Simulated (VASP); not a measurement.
# CdI2 in VASP: notebook

Runs on CdI2. Level: PBEsol+D3(BJ). Tasks: single point, relaxation of the atoms.

Program: VASP 6.6.1. These are calculated values, not measurements. Logs are shortened: lines on timing, memory, paths and dates and some standing lists are left out, and cuts for length are marked.

## (1) The cell of the first run

The cell holds a slab with vacuum, 3 atoms: a = 4.074 Å, b = 4.074 Å, c = 18.419 Å, α = 90.00°, β = 90.00°, γ = 120.00°.

## (2) Single point, PBEsol+D3(BJ)

INCAR reads:

```
PREC = Accurate
ENCUT = 400
EDIFF = 1E-6
ISMEAR = -1
SIGMA = 0.02
LREAL = False
LASPH = True
NELM = 120
ALGO = Normal
ISIF = 2
LWAVE = False
LCHARG = False
GGA = PS
IVDW = 12
NBANDS = 20
GGA_COMPAT = False
NELMDL = -8
```

KPOINTS reads:

```
Automatic mesh
0
Gamma
  6 6 1
```

POSCAR reads:

```
CdI2
1.0
    4.0742400002      0.0000000000      0.0000000000
   -2.0371200001      3.5283953413      0.0000000000
    0.0000000000      0.0000000000     18.4185256000
I Cd
2 1
Direct
    0.3333333333      0.6666666667      0.5954383889
    0.6666666667      0.3333333333      0.4045616111
    0.0000000000      0.0000000000      0.5000000000
```

Potentials or basis: VASP PAW PBE potentials, release 64 (I, Cd).

The run is started by

```sh
$ cat potpaw_PBE.64/I/POTCAR potpaw_PBE.64/Cd/POTCAR > POTCAR
$ mpirun -np 1 vasp_std > vasp.out
```

OUTCAR:

```text
PREC = Accurate
   ENCUT = 400
   EDIFF = 1E-6
   ISMEAR = -1
   LREAL = False
   LASPH = True
   NELM = 120
   ISIF = 2
   GGA = PS
   IVDW = 12
   NELMDL = -8
 IVDW          = 12

 ion  position               nearest neighbor table
   1  0.333  0.667  0.595-   3 2.94   3 2.94   3 2.94
   2  0.667  0.333  0.405-   3 2.94   3 2.94   3 2.94
   3  0.000  0.000  0.500-   1 2.94   2 2.94   2 2.94   1 2.94   2 2.94   1 2.94

  LATTYP: Found a hexagonal cell.
 ALAT       =     4.0742400002
 C/A-ratio  =     4.5207267120

  Lattice vectors:

 A1 = (   4.0742400002,   0.0000000000,   0.0000000000)
 A2 = (  -2.0371200001,   3.5283953413,   0.0000000000)
 A3 = (   0.0000000000,   0.0000000000,  18.4185256000)

Analysis of symmetry for initial positions (statically):
=====================================================================
 Subroutine PRICEL returns:
 Original cell was already a primitive cell.

 Routine SETGRP: Setting up the symmetry group for a
 hexagonal supercell.

 Subroutine GETGRP returns: Found 12 space group operations
 (whereof 12 operations were pure point group operations)
 out of a pool of 24 trial point group operations.

The static configuration has the point symmetry D_3d.

Analysis of symmetry for dynamics (positions and initial velocities):
=====================================================================
 Subroutine PRICEL returns:
 Original cell was already a primitive cell.

 Routine SETGRP: Setting up the symmetry group for a
 hexagonal supercell.

 Subroutine GETGRP returns: Found 12 space group operations
 (whereof 12 operations were pure point group operations)
 out of a pool of 24 trial point group operations.

The dynamic configuration has the point symmetry D_3d.

 Subroutine INISYM returns: Found 12 space group operations
 (whereof 12 operations are pure point group operations),
 and found     1 'primitive' translations

----------------------------------------------------------------------------------------

                                     Primitive cell

  volume of cell :     264.7761

  direct lattice vectors                    reciprocal lattice vectors
     4.074240000  0.000000000  0.000000000     0.245444549  0.141707477  0.000000000
    -2.037120000  3.528395341  0.000000000     0.000000000  0.283414953  0.000000000
[... 63 lines left out ...]
   ISPIN  =      1    spin polarized calculation?
   LNONCOLLINEAR =      F non collinear calculations
   LSORBIT =      F    spin-orbit coupling
   LASPH  =      T    aspherical Exc in radial PAW
   ENCUT  =  400.0 eV  29.40 Ry    5.42 a.u.   6.64  6.64 30.04*2*pi/ulx,y,z
   NELM   =    120;   NELMIN=  2; NELMDL= -8     # of ELM steps
   EDIFF  = 0.1E-05   stopping-criterion for ELM
   LREAL  =      F    real-space projection
   EDIFFG = 0.1E-04   stopping-criterion for IOM
   NSW    =      0    number of steps for IOM
   IBRION =     -1    ionic relax: 0-MD 1-quasi-New 2-CG
   NFREE  =      0    steps in history (QN), initial steepest desc. (CG)
   ISIF   =      2    stress and relaxation
   ISYM   =      2    0-nonsym 1-usesym 2-fastsym
   POTIM  = 0.5000    time-step for ionic-motion
   TEBEG  =    0.0;   TEEND  =   0.0 temperature during run
   PSTRESS=    0.0 pullay stress
   NELECT =      26.0000    total number of electrons
   NUPDOWN=      -1.0000    fix difference up-down
   EMIN   =  10.00;   EMAX   =-10.00  energy-range for DOS
   EFERMI =   0.00;   METHOD = LEGACY
   ISMEAR =    -1;   SIGMA  =   0.02  broadening in eV -4-tet -1-fermi 0-gaus
   EFERMI_NEDOS =   21; number of points for ismear=-14 and -15
   IALGO  =     38    algorithm
   IMIX   =      4    mixing-type and parameters
     AMIX     =   0.40;   BMIX     =  1.00
     AMIX_MAG =   1.60;   BMIX_MAG =  1.00
  volume/ion in A,a.u.               =      88.26       595.60
  Fermi-wavevector in a.u.,A,eV,Ry     =   0.755277  1.427267  7.761357  0.570444
  Thomas-Fermi vector in A             =   1.853135
   LORBIT       =      0    0 simple, 1 ext, 2 COOP (PROOUT), +10 PAW based schemes
   GGA     = PS    functional components
   LHFCALC =     F    Hartree Fock is set to
   AEXX    =    0.0000 exact exchange contribution
   IVDW    =    12    specifies the selected vdW correction
   LEPSILON=     F    determine dielectric tensor
   LRPA    =     F    only Hartree local field effects (RPA)
 non-spin polarized calculation
  energy-cutoff  :      400.00
  volume of cell :      264.78
 maximum number of plane-waves:      4837
 NGX is ok and might be reduce to    28
   NGX = 13   NGY = 13   NGZ = 61

 number of electron      25.9999992 magnetization

 Free energy of the ion-electron system (eV)
  ---------------------------------------------------
  ext. energy  EPLUGINS =         0.00000000
  ---------------------------------------------------
  free energy    TOTEN  =        -6.29427512 eV

  energy without entropy =       -6.29427512  energy(sigma->0) =       -6.29427512

 E-fermi :  -2.2676     XC(G=0):  -3.8961

 val. band max:       -2.6971614631   @ k =   0.0000   0.0000   0.0000
 cond. band min:      -0.4563341391   @ k =   0.5000   0.0000   0.0000
 fundamental gap:      2.2408273240
 Fermi energy:        -2.2676325690

 k-point     1 :       0.0000    0.0000    0.0000
  band No.  band energies     occupation
      1     -15.1865      2.00000
      2     -14.6488      2.00000
      3     -10.4981      2.00000
      4     -10.4981      2.00000
      5     -10.3844      2.00000
      6     -10.2707      2.00000
[... 150 lines left out ...]
     19       5.6941      0.00000
     20       5.7384      0.00000

------------------------ aborting loop because EDIFF is reached ----------------------------------------

 Edisp (eV)   -0.67371

 E8    (eV) :    -0.4645

  FORCE on cell =-STRESS in cart. coord.  units (eV):
  Direction    XX          YY          ZZ          XY          YZ          ZX
  --------------------------------------------------------------------------------------
  -------------------------------------------------------------------------------------
  Total       0.75050     0.75050    -0.01248     0.00000     0.00000     0.00000
  in kB       4.54130     4.54130    -0.07554     0.00000     0.00000     0.00000
  external pressure =        3.00 kB  Pullay stress =        0.00 kB

 VOLUME and BASIS-vectors are now :
 -----------------------------------------------------------------------------
  energy-cutoff  :      400.00
  volume of cell :      264.78
      direct lattice vectors                 reciprocal lattice vectors
     4.074240000  0.000000000  0.000000000     0.245444549  0.141707477  0.000000000
    -2.037120000  3.528395341  0.000000000     0.000000000  0.283414953  0.000000000
     0.000000000  0.000000000 18.418525600     0.000000000  0.000000000  0.054293162

 POSITION                                       TOTAL-FORCE (eV/Angst)
 -----------------------------------------------------------------------------------
     -0.00000      2.35226     10.96710         0.000000      0.000000      0.038473
      2.03712      1.17613      7.45143        -0.000000      0.000000     -0.038473
      0.00000      0.00000      9.20926        -0.000000      0.000000      0.000000
 -----------------------------------------------------------------------------------
    total drift:                                0.000000      0.000000     -0.000000

  FREE ENERGIE OF THE ION-ELECTRON SYSTEM (eV)
  ---------------------------------------------------
  free  energy   TOTEN  =        -6.9679864596 eV

  energy  without entropy=       -6.9679864595  energy(sigma->0) =       -6.96798646
```

stdout:

```text
POSCAR found type information on POSCAR I Cd
 POSCAR found :  2 types and       3 ions
 scaLAPACK will be used
 -----------------------------------------------------------------------------
|                                                                             |
|                                                                             |
|     You enforced a specific xc type in the INCAR file but a different       |
|     I HOPE YOU KNOW WHAT YOU ARE DOING!                                     |
|                                                                             |
 -----------------------------------------------------------------------------

 LDA part: xc-table for (Slater+PW92), standard interpolation
 POSCAR, INCAR and KPOINTS ok, starting setup
 FFT: planning ... GRIDC
 FFT: planning ... GRID_SOFT
 FFT: planning ... GRID
 WAVECAR not read
 entering main loop
```

Run time: 62 s. Hardware: 1 thread of AMD EPYC 7R43 (Zen 3), shared host; peak memory 0.24 GiB.

What came out:

```
Free energy                : -6.9680 eV
Largest force              : 0.038 eV/Å
Band gap on the k mesh     : 2.24 eV (least direct gap 2.61 eV)
Dispersion energy per atom : -0.225 eV
```

Forces in eV/Å, atoms in the order of the input:
```
I    0.000  0.000  0.038
I    0.000  0.000 -0.038
Cd   0.000  0.000  0.000
```

Caveat: there is no dipole correction, which matters where the two faces differ; the PAW data sets were made with another functional, which shifts forces and pressure a little; spin-orbit coupling is left out, which moves the levels of the heavy elements.

## (3) Relaxation of the atoms, PBEsol+D3(BJ)

INCAR reads:

```
ALGO     = Normal         # electronic algorithm
EDIFF    = 1E-7           # SCF threshold, eV
EDIFFG   = -0.03          # ionic threshold
ENCUT    = 450            # plane-wave cutoff, eV
GGA      = PS             # functional
GGA_COMPAT= False        
IBRION   = 2              # ionic algorithm
ISIF     = 2              # what is computed and relaxed
ISMEAR   = -1             # smearing method
IVDW     = 12             # dispersion correction
LASPH    = True           # aspherical terms in the spheres
LCHARG   = False          # write CHGCAR
LREAL    = False          # projectors in reciprocal space
LWAVE    = False          # write WAVECAR
NELM     = 120            # most SCF steps
NELMDL   = -8           
NELMIN   = 4            
NSW      = 65             # ionic steps
PREC     = Accurate       # precision mode
SIGMA    = 0.02           # smearing width, eV
```

KPOINTS reads:

```
k-points
0
Gamma
  6 6 1
```

POSCAR reads:

```
CdI2
1.0
    4.0742400000      0.0000000000      0.0000000000
   -2.0371200000      3.5283953414      0.0000000000
    0.0000000000      0.0000000000     18.4185256000
I Cd
2 1
Direct
    0.3333333330      0.6666666670      0.5928012830
    0.6666666670      0.3333333330      0.4071987170
    0.0000000000      0.0000000000      0.5000000000
```

Potentials or basis: VASP PAW PBE potentials, release 64 (I, Cd).

The run is started by

```sh
$ cat potpaw_PBE.64/I/POTCAR potpaw_PBE.64/Cd/POTCAR > POTCAR
$ mpirun -np 1 vasp_std > vasp.out
```

OUTCAR:

```text
EDIFF = 1E-7
   EDIFFG = -0.03
   ENCUT = 450
   GGA = PS
   IBRION = 2
   ISIF = 2
   ISMEAR = -1
   IVDW = 12
   LASPH = True
   LREAL = False
   NELM = 120
   NELMDL = -8
   NELMIN = 4
   NSW = 65
   PREC = Accurate
 IVDW          = 12

 ion  position               nearest neighbor table
   1  0.333  0.667  0.593-   3 2.91   3 2.91   3 2.91
   2  0.667  0.333  0.407-   3 2.91   3 2.91   3 2.91
   3  0.000  0.000  0.500-   1 2.91   2 2.91   2 2.91   1 2.91   2 2.91   1 2.91

  LATTYP: Found a hexagonal cell.
 ALAT       =     4.0742400000
 C/A-ratio  =     4.5207267122

  Lattice vectors:

 A1 = (   4.0742400000,   0.0000000000,   0.0000000000)
 A2 = (  -2.0371200000,   3.5283953414,   0.0000000000)
 A3 = (   0.0000000000,   0.0000000000,  18.4185256000)

Analysis of symmetry for initial positions (statically):
=====================================================================
 Subroutine PRICEL returns:
 Original cell was already a primitive cell.

 Routine SETGRP: Setting up the symmetry group for a
 hexagonal supercell.

 Subroutine GETGRP returns: Found 12 space group operations
 (whereof 12 operations were pure point group operations)
 out of a pool of 24 trial point group operations.

The static configuration has the point symmetry D_3d.

[... 118 lines left out ...]
  Fermi-wavevector in a.u.,A,eV,Ry     =   0.755277  1.427267  7.761357  0.570444
  Thomas-Fermi vector in A             =   1.853135
   LORBIT       =      0    0 simple, 1 ext, 2 COOP (PROOUT), +10 PAW based schemes
   GGA     = PS    functional components
   LHFCALC =     F    Hartree Fock is set to
   AEXX    =    0.0000 exact exchange contribution
   IVDW    =    12    specifies the selected vdW correction
   LEPSILON=     F    determine dielectric tensor
   LRPA    =     F    only Hartree local field effects (RPA)
 conjugate gradient relaxation of ions
 non-spin polarized calculation
  energy-cutoff  :      450.00
  volume of cell :      264.78
 maximum number of plane-waves:      5754
   NGX = 15   NGY = 15   NGZ = 63

--------------------------------------- Ionic step        1  -------------------------------------------

 number of electron      25.9999991 magnetization

 Free energy of the ion-electron system (eV)
  ---------------------------------------------------
  ext. energy  EPLUGINS =         0.00000000
  ---------------------------------------------------
  free energy    TOTEN  =        -6.27253853 eV

  energy without entropy =       -6.27253853  energy(sigma->0) =       -6.27253853

------------------------ aborting loop because EDIFF is reached ----------------------------------------

 Edisp (eV)   -0.67885

 E8    (eV) :    -0.4682
[... 73 lines left out ...]
--------------------------------------- Ionic step        3  -------------------------------------------

 number of electron      25.9999991 magnetization

 Free energy of the ion-electron system (eV)
  ---------------------------------------------------
  ext. energy  EPLUGINS =         0.00000000
  ---------------------------------------------------
  free energy    TOTEN  =        -6.29660648 eV

  energy without entropy =       -6.29660648  energy(sigma->0) =       -6.29660648

 E-fermi :  -2.2297     XC(G=0):  -3.8866

 val. band max:       -2.6914524113   @ k =   0.0000   0.0000   0.0000
 cond. band min:      -0.4733899835   @ k =   0.5000  -0.0000   0.0000
 fundamental gap:      2.2180624278
 Fermi energy:        -2.2297346438

 k-point     1 :       0.0000    0.0000    0.0000
  band No.  band energies     occupation
      1     -15.1667      2.00000
      2     -14.6439      2.00000
      3     -10.4915      2.00000
      4     -10.4915      2.00000
      5     -10.3811      2.00000
      6     -10.2696      2.00000
[... 163 lines left out ...]
  FREE ENERGIE OF THE ION-ELECTRON SYSTEM (eV)
  ---------------------------------------------------
  free  energy   TOTEN  =        -6.9692326149 eV

  energy  without entropy=       -6.9692326149  energy(sigma->0) =       -6.96923261

 reached required accuracy - stopping structural energy minimisation
```

OSZICAR:

```text
N       E                     dE             d eps       ncg     rms          rms(c)
DAV:   1     0.193140476974E+03    0.19314E+03   -0.88726E+03   238   0.103E+03
DAV:   2     0.871391923929E+01   -0.18443E+03   -0.18067E+03   343   0.236E+02
DAV:   3    -0.626794856268E+01   -0.14982E+02   -0.14959E+02   271   0.793E+01
[... 43 lines left out ...]
DAV:  13    -0.629660569110E+01   -0.50166E-06   -0.15051E-08   239   0.388E-04    0.166E-04
DAV:  14    -0.629660591531E+01   -0.22421E-06   -0.14267E-09   240   0.159E-04    0.694E-05
DAV:  15    -0.629660631872E+01   -0.40341E-06   -0.56254E-09   212   0.215E-04    0.111E-04
DAV:  16    -0.629660643012E+01   -0.11141E-06   -0.47145E-10   232   0.841E-05    0.127E-04
DAV:  17    -0.629660648457E+01   -0.54445E-07   -0.40460E-10   204   0.847E-05
   3 F= -.69692326E+01 E0= -.69692326E+01  d E =-.178454E-01
```

Wall time 2.1 min (1 thread of AMD EPYC 7R43 (Zen 3), shared host); peak memory 0.28 GiB.

What came out:

- Free energy: -6.9692 eV
- Energy gained by relaxing: 5.9 meV/atom
- Ionic steps: 3
- Largest force after relaxing: 0.019 eV/Å
- Band gap on the k mesh: 2.22 eV (least direct gap 2.59 eV)
- Dispersion energy per atom: -0.224 eV

Forces on the atoms (eV/Å):
```
I    0.000  0.000 -0.019
I    0.000  0.000  0.019
Cd   0.000  0.000  0.000
```

Step by step:
```tsv
step	energy change (eV)	largest force (eV/Å)	pressure (GPa)
1	0.0000	0.3302	0.78
2	-0.0089	0.2316	0.64
3	-0.0178	0.0190	0.27
```

Final structure:
```
I Cd
1.0
     4.07424    0.00000    0.00000
    -2.03712    3.52840    0.00000
     0.00000    0.00000   18.41853
I Cd
2 1
Direct
  0.33333 0.66667 0.59599
  0.66667 0.33333 0.40401
  0.00000 0.00000 0.50000
```

Levels at points of the mesh, in eV from the valence-band top:
```
           k point  band 10  band 11  band 12  band 13  band 14  band 15  band 16  band 17
(0.00, 0.00, 0.00)    -0.33    -0.33     0.00     0.00     2.93     4.45     5.67     5.72
(0.50, 0.00, 0.00)    -2.02    -1.50    -0.80    -0.37     2.22     4.76     5.71     5.85
```

Caveat: there is no dipole correction, which matters where the two faces differ; the PAW data sets were made with another functional, which shifts forces and pressure a little; spin-orbit coupling is left out, which moves the levels of the heavy elements.
